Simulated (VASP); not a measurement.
The system is TlSbS2.

```
Tl Sb S
1.0
     4.12270    0.00000    0.00000
     0.00000    4.12270    0.00000
     0.00000    0.00000    5.82678
Tl Sb S
1 1 2
Direct
  0.00000 0.00000 0.00000
  0.50000 0.50000 0.50000
  0.50000 0.50000 0.00000
  0.00000 0.00000 0.50000
```

The cell comes from a database or a generator and needn't be the stable form of this composition.

| Quantity | Value |
| --- | --- |
| Program | VASP 6.6.1 |
| Task | single point |
| Functional | PBE |
| Potentials or basis | VASP PAW PBE potentials, release 64 (Tl_d, Sb, S) |
| Cutoff | 520 eV |
| k mesh | 7 × 7 × 5 |
| Occupations | fermi-dirac, width 0.05 eV |
| Spin | no spin polarisation |

On this cell: pressure -0.1 GPa; largest force under 0.003 eV/Å; band gap on the k mesh none (metal or under the smearing width).

The same run follows on a disturbed copy (atoms moved at random, drawn with an rms of 0.05 Å):

```xyz
4
Lattice="4.1227 0.0000 0.0000 0.0000 4.1227 0.0000 0.0000 0.0000 5.8268" Properties=species:S:1:pos:R:3 pbc="T T T"
Tl    0.0180    0.0236   -0.0099
Sb    2.0577    2.0920    2.9355
S     2.0935    2.0643   -0.0329
S     0.0158    0.0007    2.9665
```

Task: What does the disturbed cell give?

Result: The energy (extrapolated to zero smearing) moves by +1.0 meV/atom; pressure 0.0 GPa; largest force 0.295 eV/Å; band gap on the k mesh none (metal or under the smearing width).

Forces on the atoms (eV/Å):
```
Tl   0.026 -0.041  0.212
Sb   0.010  0.006  0.251
S   -0.054  0.059 -0.169
S    0.019 -0.023 -0.294
```

Stress tensor (GPa, compression positive):
```
 0.52 -0.01 -0.01
-0.01  0.52  0.00
-0.01  0.00 -1.15
```

Run times: of two timed runs behind this (PBE single point; inputs of 4 atoms), the shorter took 51 s of wall time and the longer 3.1 min, on one MPI rank of Intel Xeon Platinum 8488C (Sapphire Rapids). Launch command: `mpirun -np 1 vasp_std > vasp.out`. The hosts were shared with other jobs.
